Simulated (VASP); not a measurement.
# MgPd (Pm-3m) in VASP: further runs

Runs on MgPd. Level: r2SCAN. Tasks: relaxation of the atoms, single point.

All numbers are computed with VASP 6.6.1; they aren't measurements. Logs are shortened: lines on timing, memory, paths and dates and some standing lists are left out, and cuts for length are marked.

## 1. The cell of the first run

The structure is cubic, space group Pm-3m (No. 221). The conventional cell has a = 3.136 Å, b = 3.136 Å, c = 3.136 Å, α = 90.00°, β = 90.00°, γ = 90.00°. Mg (site symmetry m-3m) has 8 Pd at 2.72 Å and 6 Mg at 3.14 Å within 3.6 Å. Within 3.6 Å of Pd (site symmetry m-3m) lie 8 Mg at 2.72 Å and 6 Pd at 3.14 Å.

## 2. Relaxation of the atoms, r2SCAN

File POSCAR:

```
MgPd
1.0
    3.1364434200      0.0000000000      0.0000000000
    0.0000000000      3.1364434200      0.0000000000
    0.0000000000      0.0000000000      3.1364434200
Mg Pd
1 1
Direct
    0.0000000000      0.0000000000      0.0000000000
    0.5000000000      0.5000000000      0.5000000000
```

File INCAR.step1:

```
SYSTEM = MgPd
  PREC = Accurate
  ENCUT = 520
  ISMEAR = -1
  SIGMA = 0.1
  LREAL = .FALSE.
  LASPH = .TRUE.
  NELM = 80
  GGA = PE
  ALGO = Normal
  EDIFF = 1E-4
  LWAVE = .TRUE.
  LCHARG = .FALSE.
```

File INCAR.step2:

```
SYSTEM = MgPd
  PREC = Accurate
  ENCUT = 520
  EDIFF = 1E-6
  ISMEAR = -1
  SIGMA = 0.1
  LREAL = .FALSE.
  LASPH = .TRUE.
  NELM = 80
  ALGO = Normal
  ISIF = 2
  LWAVE = .FALSE.
  LCHARG = .FALSE.
  METAGGA = R2SCAN
  LMIXTAU = .TRUE.
  IBRION = 2
  NSW = 50
  EDIFFG = -0.01
  ISTART = 1
```

File KPOINTS:

```
regular mesh
0
G
  11 11 11
  0 0 0
```

Potentials or basis: VASP PAW PBE potentials, release 64 (Mg, Pd).

The run is started by

```bash
$ cat potpaw_PBE.64/Mg/POTCAR potpaw_PBE.64/Pd/POTCAR > POTCAR
$ cp INCAR.step1 INCAR
$ mpirun -np 1 vasp_std > vasp.out
$ cp INCAR.step2 INCAR
$ mpirun -np 1 vasp_std > vasp.out
```

OUTCAR:

```text
SYSTEM = MgPd
   PREC = Accurate
   ENCUT = 520
   EDIFF = 1E-6
   ISMEAR = -1
   LREAL = .FALSE.
   LASPH = .TRUE.
   NELM = 80
   ISIF = 2
   METAGGA = R2SCAN
   IBRION = 2
   NSW = 50
   EDIFFG = -0.01
   ISTART = 1

 ion  position               nearest neighbor table
   1  0.000  0.000  0.000-   2 2.72   2 2.72   2 2.72   2 2.72   2 2.72   2 2.72   2 2.72   2 2.72

   2  0.500  0.500  0.500-   1 2.72   1 2.72   1 2.72   1 2.72   1 2.72   1 2.72   1 2.72   1 2.72

  LATTYP: Found a simple cubic cell.
 ALAT       =     3.1364434200

  Lattice vectors:

 A1 = (   3.1364434200,   0.0000000000,   0.0000000000)
 A2 = (   0.0000000000,   3.1364434200,   0.0000000000)
 A3 = (   0.0000000000,   0.0000000000,   3.1364434200)

Analysis of symmetry for initial positions (statically):
=====================================================================
 Subroutine PRICEL returns:
 Original cell was already a primitive cell.

 Routine SETGRP: Setting up the symmetry group for a
 simple cubic supercell.

 Subroutine GETGRP returns: Found 48 space group operations
 (whereof 48 operations were pure point group operations)
 out of a pool of 48 trial point group operations.

The static configuration has the point symmetry O_h .

Analysis of symmetry for dynamics (positions and initial velocities):
=====================================================================
 Subroutine PRICEL returns:
 Original cell was already a primitive cell.

 Routine SETGRP: Setting up the symmetry group for a
 simple cubic supercell.

 Subroutine GETGRP returns: Found 48 space group operations
 (whereof 48 operations were pure point group operations)
 out of a pool of 48 trial point group operations.

The dynamic configuration has the point symmetry O_h .

 Subroutine INISYM returns: Found 48 space group operations
 (whereof 48 operations are pure point group operations),
 and found     1 'primitive' translations

----------------------------------------------------------------------------------------

                                     Primitive cell

  volume of cell :      30.8541

  direct lattice vectors                    reciprocal lattice vectors
     3.136443420  0.000000000  0.000000000     0.318832469  0.000000000  0.000000000
     0.000000000  3.136443420  0.000000000     0.000000000  0.318832469  0.000000000
     0.000000000  0.000000000  3.136443420     0.000000000  0.000000000  0.318832469

  length of vectors
[... 90 lines left out ...]
   POTIM  = 0.5000    time-step for ionic-motion
   TEBEG  =    0.0;   TEEND  =   0.0 temperature during run
   PSTRESS=    0.0 pullay stress
   NELECT =      12.0000    total number of electrons
   NUPDOWN=      -1.0000    fix difference up-down
   EMIN   =  10.00;   EMAX   =-10.00  energy-range for DOS
   EFERMI =   0.00;   METHOD = LEGACY
   ISMEAR =    -1;   SIGMA  =   0.10  broadening in eV -4-tet -1-fermi 0-gaus
   EFERMI_NEDOS =   21; number of points for ismear=-14 and -15
   IALGO  =     38    algorithm
   IMIX   =      4    mixing-type and parameters
     AMIX     =   0.40;   BMIX     =  1.00
     AMIX_MAG =   1.60;   BMIX_MAG =  1.00
  volume/ion in A,a.u.               =      15.43       104.11
  Fermi-wavevector in a.u.,A,eV,Ry     =   1.194991  2.258205 19.429151  1.428002
  Thomas-Fermi vector in A             =   2.330967
   LORBIT       =      0    0 simple, 1 ext, 2 COOP (PROOUT), +10 PAW based schemes
   METAGGA = R2SCAN    functional components
   LHFCALC =     F    Hartree Fock is set to
   AEXX    =    0.0000 exact exchange contribution
   IVDW    =     0    specifies the selected vdW correction
   LEPSILON=     F    determine dielectric tensor
   LRPA    =     F    only Hartree local field effects (RPA)
 conjugate gradient relaxation of ions
 non-spin polarized calculation
  energy-cutoff  :      520.00
  volume of cell :       30.85
 maximum number of plane-waves:       849
 NGX is ok and might be reduce to    24
   NGX = 11   NGY = 11   NGZ = 11

 number of electron      12.0000008 magnetization

 Free energy of the ion-electron system (eV)
  ---------------------------------------------------
  ext. energy  EPLUGINS =         0.00000000
  ---------------------------------------------------
  free energy    TOTEN  =       -28.56614211 eV

  energy without entropy =      -28.53541325  energy(sigma->0) =      -28.55077768

 E-fermi :   7.0237     XC(G=0): -12.1866

 val. band max:        6.9868882422   @ k =   0.4545   0.1818   0.0909
 cond. band min:       7.0444859407   @ k =   0.4545   0.2727   0.0000
 fundamental gap:      0.0575976985
 Fermi energy:         7.0237261886

 k-point     1 :       0.0000    0.0000    0.0000
  band No.  band energies     occupation
      1      -1.1791      2.00000
      2       2.5821      2.00000
      3       2.5821      2.00000
      4       4.7139      2.00000
      5       4.7139      2.00000
      6       4.7139      2.00000
      7      14.5908      0.00000
      8      14.5908      0.00000
      9      14.5908      0.00000
     10      17.3019      0.00000
[... 287 lines left out ...]
 k-point    24 :       0.2727    0.0909    0.0909
  band No.  band energies     occupation
      1       0.3225      2.00000
      2       2.9162      2.00000
      3       3.1031      2.00000
      4       4.1205      2.00000
      5       4.2004      2.00000
      6       4.6252      2.00000
      7       9.7349      0.00000
      8      14.5495      0.00000
      9      15.2914      0.00000
     10      18.0759      0.00000

 [... further k-points ...]

------------------------ aborting loop because EDIFF is reached ----------------------------------------

  FORCE on cell =-STRESS in cart. coord.  units (eV):
  Direction    XX          YY          ZZ          XY          YZ          ZX
  --------------------------------------------------------------------------------------
  -------------------------------------------------------------------------------------
  Total        0.3399837      0.3399837      0.3399837     -0.0000000     -0.0000000      0.0000000
  in kB       17.6545373     17.6545373     17.6545373     -0.0000000     -0.0000000      0.0000000
  external PRESSURE =      17.6545373 kB  Pullay stress =       0.0000000 kB

 VOLUME and BASIS-vectors are now :
 -----------------------------------------------------------------------------
  energy-cutoff  :      520.00
  volume of cell :       30.85
      direct lattice vectors                 reciprocal lattice vectors
     3.136443420  0.000000000  0.000000000     0.318832469  0.000000000  0.000000000
     0.000000000  3.136443420  0.000000000     0.000000000  0.318832469  0.000000000
     0.000000000  0.000000000  3.136443420     0.000000000  0.000000000  0.318832469

 POSITION                                       TOTAL-FORCE (eV/Angst)
 -----------------------------------------------------------------------------------
      0.00000      0.00000      0.00000         0.000000      0.000000      0.000000
      1.56822      1.56822      1.56822         0.000000      0.000000      0.000000
 -----------------------------------------------------------------------------------
    total drift:                                0.000000     -0.000000     -0.000000

  FREE ENERGIE OF THE ION-ELECTRON SYSTEM (eV)
  ---------------------------------------------------
  free  energy   TOTEN  =       -28.5661421067 eV

  energy  without entropy=      -28.5354132463  energy(sigma->0) =      -28.55077768

 reached required accuracy - stopping structural energy minimisation
```

OUTCAR.step1:

```text
SYSTEM = MgPd
   PREC = Accurate
   ENCUT = 520
   ISMEAR = -1
   LREAL = .FALSE.
   LASPH = .TRUE.
[... 534 lines left out ...]
      0.00000      0.00000      0.00000         0.000000      0.000000      0.000000
      1.56822      1.56822      1.56822         0.000000      0.000000      0.000000
 -----------------------------------------------------------------------------------
    total drift:                                0.000000     -0.000000     -0.000000

  FREE ENERGIE OF THE ION-ELECTRON SYSTEM (eV)
  ---------------------------------------------------
  free  energy   TOTEN  =        -8.1631907215 eV

  energy  without entropy=       -8.1323210566  energy(sigma->0) =       -8.14775589
```

OSZICAR.step1:

```text
N       E                     dE             d eps       ncg     rms          rms(c)
DAV:   1     0.436185505705E+02    0.43619E+02   -0.60404E+03  1224   0.107E+03
DAV:   2    -0.754463220034E+01   -0.51163E+02   -0.48070E+02  1166   0.185E+02
DAV:   3    -0.839310948734E+01   -0.84848E+00   -0.84639E+00  1318   0.260E+01
DAV:   4    -0.839707946897E+01   -0.39700E-02   -0.39697E-02  1204   0.188E+00
DAV:   5    -0.839713718547E+01   -0.57717E-04   -0.57716E-04  1264   0.237E-01    0.453E+00
DAV:   6    -0.822690544055E+01    0.17023E+00   -0.20900E+00  1198   0.125E+01    0.139E+00
DAV:   7    -0.817757400201E+01    0.49331E-01   -0.24405E-01  1174   0.443E+00    0.954E-01
DAV:   8    -0.816332725773E+01    0.14247E-01   -0.10746E-02  1208   0.102E+00    0.837E-02
DAV:   9    -0.816319766716E+01    0.12959E-03   -0.69559E-04  1178   0.241E-01    0.581E-02
DAV:  10    -0.816319072150E+01    0.69457E-05   -0.12886E-05   592   0.375E-02
   1 F= -.81631907E+01 E0= -.81477559E+01  d E =-.308697E-01
```

Run time: 25 s. Hardware: 1 thread of Intel Xeon Platinum 8488C (Sapphire Rapids), shared host; peak memory 0.15 GiB.

Results:

```yaml
Free_energy: -28.5661 eV
Pressure_after_relaxing: 1.8 GPa
Band_gap_on_the_k_mesh: zero (bands 6 and 7 overlap by 2.92 eV)
```

Final structure:
```yaml
crystal:
  lattice:
    - [3.13644, 0.00000, 0.00000]
    - [0.00000, 3.13644, 0.00000]
    - [0.00000, 0.00000, 3.13644]
  atoms:
    - { symbol: Mg, position: [0.00000, 0.00000, 0.00000] }
    - { symbol: Pd, position: [0.50000, 0.50000, 0.50000] }
```

Caveat: the relaxation stopped at its first step, so nothing moved; the PAW data sets were made with another functional, which shifts forces and pressure a little.

(Part 1 of 2 ends here.)

The gap in the log of VASP goes by the Fermi energy; the results here count the filled bands.